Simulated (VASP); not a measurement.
# AlRh (Pm-3m) in VASP: further runs, part 2 of 3

VASP 6.6.1.

**3. Single point, PBE**

This run uses another cell than the first one, of 13.46 Å³/atom, 0.962 times its volume.

INCAR reads:

```
ALGO = Normal
EDIFF = 1E-6
ENCUT = 520
GGA = PE
ISIF = 2
ISMEAR = 0
LASPH = T
LCHARG = T
LELF = T
LREAL = F
LVHAR = T
LWAVE = F
NBANDS = 16
NELM = 100
PREC = Accurate
SIGMA = 0.1
```

KPOINTS reads:

```
k-points
0
Gamma
  8 8 8
```

POSCAR reads:

```
AlRh
1.0
    2.9970399389      0.0000000000      0.0000000000
    0.0000000000      2.9970399389      0.0000000000
    0.0000000000      0.0000000000      2.9970399389
Al Rh
1 1
Direct
    0.0000000000      0.0000000000      0.0000000000
    0.5000000000      0.5000000000      0.5000000000
```

Potentials or basis: VASP PAW PBE potentials, release 64 (Al, Rh_pv).

Command:

```sh
$ cat potpaw_PBE.64/Al/POTCAR potpaw_PBE.64/Rh_pv/POTCAR > POTCAR
$ mpirun -np 1 vasp_std > vasp.out
```

OUTCAR:

```text
EDIFF = 1E-6
   ENCUT = 520
   GGA = PE
   ISIF = 2
   ISMEAR = 0
   LASPH = T
   LREAL = F
   NELM = 100
   PREC = Accurate

 ion  position               nearest neighbor table
   1  0.000  0.000  0.000-   2 2.60   2 2.60   2 2.60   2 2.60   2 2.60   2 2.60   2 2.60   2 2.60

   2  0.500  0.500  0.500-   1 2.60   1 2.60   1 2.60   1 2.60   1 2.60   1 2.60   1 2.60   1 2.60

  LATTYP: Found a simple cubic cell.
 ALAT       =     2.9970399389

  Lattice vectors:

 A1 = (   2.9970399389,   0.0000000000,   0.0000000000)
 A2 = (   0.0000000000,   2.9970399389,   0.0000000000)
 A3 = (   0.0000000000,   0.0000000000,   2.9970399389)

Analysis of symmetry for initial positions (statically):
=====================================================================
 Subroutine PRICEL returns:
 Original cell was already a primitive cell.

 Routine SETGRP: Setting up the symmetry group for a
 simple cubic supercell.

 Subroutine GETGRP returns: Found 48 space group operations
 (whereof 48 operations were pure point group operations)
 out of a pool of 48 trial point group operations.

The static configuration has the point symmetry O_h .

Analysis of symmetry for dynamics (positions and initial velocities):
=====================================================================
 Subroutine PRICEL returns:
 Original cell was already a primitive cell.

 Routine SETGRP: Setting up the symmetry group for a
 simple cubic supercell.

 Subroutine GETGRP returns: Found 48 space group operations
 (whereof 48 operations were pure point group operations)
 out of a pool of 48 trial point group operations.

The dynamic configuration has the point symmetry O_h .

 Subroutine INISYM returns: Found 48 space group operations
 (whereof 48 operations are pure point group operations),
 and found     1 'primitive' translations

----------------------------------------------------------------------------------------

                                     Primitive cell

  volume of cell :      26.9202

  direct lattice vectors                    reciprocal lattice vectors
     2.997039939  0.000000000  0.000000000     0.333662554  0.000000000  0.000000000
     0.000000000  2.997039939  0.000000000     0.000000000  0.333662554  0.000000000
     0.000000000  0.000000000  2.997039939     0.000000000  0.000000000  0.333662554

  length of vectors
     2.997039939  2.997039939  2.997039939     0.333662554  0.333662554  0.333662554

  position of ions in fractional coordinates (direct lattice)
     0.000000000  0.000000000  0.000000000
     0.500000000  0.500000000  0.500000000

  ion indices of the primitive-cell ions
   primitive index   ion index
                 1           1
                 2           2

----------------------------------------------------------------------------------------

 KPOINTS: k-points

Automatic generation of k-mesh.
 Grid dimensions read from file:
 generate k-points for:    8    8    8

 Generating k-lattice:

  Cartesian coordinates                     Fractional coordinates (reciprocal lattice)
     0.041707819  0.000000000  0.000000000     0.125000000  0.000000000  0.000000000
     0.000000000  0.041707819  0.000000000     0.000000000  0.125000000  0.000000000
     0.000000000  0.000000000  0.041707819     0.000000000  0.000000000  0.125000000

  Length of vectors
     0.041707819  0.041707819  0.041707819

  Shift w.r.t. Gamma in fractional coordinates (k-lattice)
     0.000000000  0.000000000  0.000000000

 Subroutine IBZKPT returns following result:
 ===========================================

 Found     35 irreducible k-points:

 Following reciprocal coordinates:
            Coordinates               Weight
  0.000000  0.000000  0.000000      1.000000
  0.125000  0.000000  0.000000      6.000000
  0.250000  0.000000  0.000000      6.000000
  0.375000  0.000000  0.000000      6.000000
  0.500000  0.000000  0.000000      3.000000
  0.125000  0.125000  0.000000     12.000000
[... 16 lines left out ...]
  0.375000  0.375000  0.125000     24.000000
  0.500000  0.375000  0.125000     24.000000
 [... further k-points ...]
   k-points           NKPTS =     35   k-points in BZ     NKDIM =     35   number of bands    NBANDS=     16
   number of dos      NEDOS =    301   number of ions     NIONS =      2
   total plane-waves  NPLWV =  13824
   dimension x,y,z NGX =    24 NGY =   24 NGZ =   24
   dimension x,y,z NGXF=    48 NGYF=   48 NGZF=   48
   ions per type =               1   1
   NGX,Y,Z   is equivalent  to a cutoff of  13.31, 13.31, 13.31 a.u.
   NGXF,Y,Z  is equivalent  to a cutoff of  26.63, 26.63, 26.63 a.u.
 SYSTEM =  unknown system
   PREC   = accura    normal or accurate (medium, high low for compatibility)
   ISTART =      0    job   : 0-new  1-cont  2-samecut
   ICHARG =      2    charge: 1-file 2-atom 10-const
   ISPIN  =      1    spin polarized calculation?
   LNONCOLLINEAR =      F non collinear calculations
   LSORBIT =      F    spin-orbit coupling
   LASPH  =      T    aspherical Exc in radial PAW
   ENCUT  =  520.0 eV  38.22 Ry    6.18 a.u.   5.57  5.57  5.57*2*pi/ulx,y,z
   NELM   =    100;   NELMIN=  2; NELMDL= -5     # of ELM steps
   EDIFF  = 0.1E-05   stopping-criterion for ELM
   LREAL  =      F    real-space projection
   EDIFFG = 0.1E-04   stopping-criterion for IOM
   NSW    =      0    number of steps for IOM
   IBRION =     -1    ionic relax: 0-MD 1-quasi-New 2-CG
   NFREE  =      0    steps in history (QN), initial steepest desc. (CG)
   ISIF   =      2    stress and relaxation
   ISYM   =      2    0-nonsym 1-usesym 2-fastsym
   POTIM  = 0.5000    time-step for ionic-motion
   TEBEG  =    0.0;   TEEND  =   0.0 temperature during run
   PSTRESS=    0.0 pullay stress
   NELECT =      18.0000    total number of electrons
   NUPDOWN=      -1.0000    fix difference up-down
   EMIN   =  10.00;   EMAX   =-10.00  energy-range for DOS
   EFERMI =   0.00;   METHOD = LEGACY
   ISMEAR =     0;   SIGMA  =   0.10  broadening in eV -4-tet -1-fermi 0-gaus
   EFERMI_NEDOS =   21; number of points for ismear=-14 and -15
   IALGO  =     38    algorithm
   IMIX   =      4    mixing-type and parameters
     AMIX     =   0.40;   BMIX     =  1.00
     AMIX_MAG =   1.60;   BMIX_MAG =  1.00
  volume/ion in A,a.u.               =      13.46        90.83
  Fermi-wavevector in a.u.,A,eV,Ry     =   1.431550  2.705237 27.882894  2.049335
  Thomas-Fermi vector in A             =   2.551274
   LORBIT       =      0    0 simple, 1 ext, 2 COOP (PROOUT), +10 PAW based schemes
   GGA     = PE    functional components
   LHFCALC =     F    Hartree Fock is set to
   AEXX    =    0.0000 exact exchange contribution
   IVDW    =     0    specifies the selected vdW correction
   LEPSILON=     F    determine dielectric tensor
   LRPA    =     F    only Hartree local field effects (RPA)
 non-spin polarized calculation
 Gauss-broadening in eV      SIGMA  =   0.10
  energy-cutoff  :      520.00
  volume of cell :       26.92
 maximum number of plane-waves:       739
 NGX is ok and might be reduce to    24
   NGX = 11   NGY = 11   NGZ = 11

 number of electron      17.9999994 magnetization

 Free energy of the ion-electron system (eV)
  ---------------------------------------------------
  ext. energy  EPLUGINS =         0.00000000
  ---------------------------------------------------
  free energy    TOTEN  =       -13.15098347 eV

  energy without entropy =      -13.14533059  energy(sigma->0) =      -13.14815703

 E-fermi :  11.4144     XC(G=0): -12.5315

 val. band max:       11.4023503370   @ k =   0.5000   0.3750   0.1250
 cond. band min:      11.5259800710   @ k =   0.5000   0.2500   0.0000
 fundamental gap:      0.1236297340
 Fermi energy:        11.4143712410

 k-point     1 :       0.0000    0.0000    0.0000
  band No.  band energies     occupation
      1     -35.3092      2.00000
      2     -35.3092      2.00000
      3     -35.3092      2.00000
      4       0.6700      2.00000
      5       6.5498      2.00000
      6       6.5498      2.00000
[... 8 lines left out ...]
     15      24.9050      0.00000
     16      30.5706      0.00000
[... 419 lines left out ...]
 k-point    24 :       0.5000    0.3750    0.1250
  band No.  band energies     occupation
      1     -35.4305      2.00000
      2     -35.4090      2.00000
      3     -35.3070      2.00000
      4       4.5367      2.00000
      5       6.7398      2.00000
      6       7.4125      2.00000
[... 8 lines left out ...]
     15      23.5734      0.00000
     16      26.9745      0.00000

 [... further k-points ...]

------------------------ aborting loop because EDIFF is reached ----------------------------------------

  FORCE on cell =-STRESS in cart. coord.  units (eV):
  Direction    XX          YY          ZZ          XY          YZ          ZX
  --------------------------------------------------------------------------------------
  -------------------------------------------------------------------------------------
  Total        0.1709282      0.1709282      0.1709282     -0.0000000      0.0000000     -0.0000000
  in kB       10.1729466     10.1729466     10.1729466     -0.0000000      0.0000000     -0.0000000
  external PRESSURE =      10.1729466 kB  Pullay stress =       0.0000000 kB

 VOLUME and BASIS-vectors are now :
 -----------------------------------------------------------------------------
  energy-cutoff  :      520.00
  volume of cell :       26.92
      direct lattice vectors                 reciprocal lattice vectors
     2.997039939  0.000000000  0.000000000     0.333662554  0.000000000  0.000000000
     0.000000000  2.997039939  0.000000000     0.000000000  0.333662554  0.000000000
     0.000000000  0.000000000  2.997039939     0.000000000  0.000000000  0.333662554

 POSITION                                       TOTAL-FORCE (eV/Angst)
 -----------------------------------------------------------------------------------
      0.00000      0.00000      0.00000         0.000000      0.000000      0.000000
      1.49852      1.49852      1.49852         0.000000      0.000000      0.000000
 -----------------------------------------------------------------------------------
    total drift:                                0.000000     -0.000000     -0.000000

  FREE ENERGIE OF THE ION-ELECTRON SYSTEM (eV)
  ---------------------------------------------------
  free  energy   TOTEN  =       -13.1509834667 eV

  energy  without entropy=      -13.1453305921  energy(sigma->0) =      -13.14815703
```

stdout:

```text
POSCAR found type information on POSCAR AlRh
 POSCAR found :  2 types and       2 ions
 scaLAPACK will be used
 LDA part: xc-table for (Slater+PW92), standard interpolation
 POSCAR, INCAR and KPOINTS ok, starting setup
 FFT: planning ... GRIDC
 FFT: planning ... GRID_SOFT
 FFT: planning ... GRID
 WAVECAR not read
 entering main loop
```

It took 11 s on 1 thread of Intel Xeon Platinum 8259CL at 2.50GHz (Skylake/Cascade Lake), shared host; peak memory 0.14 GiB.

What came out:

| Quantity | Value |
| --- | --- |
| Free energy | -13.1510 eV |
| Pressure | 1.0 GPa |
| Band gap on the k mesh | none (metal or under the smearing width) |

(Part 2 of 3 ends here.)
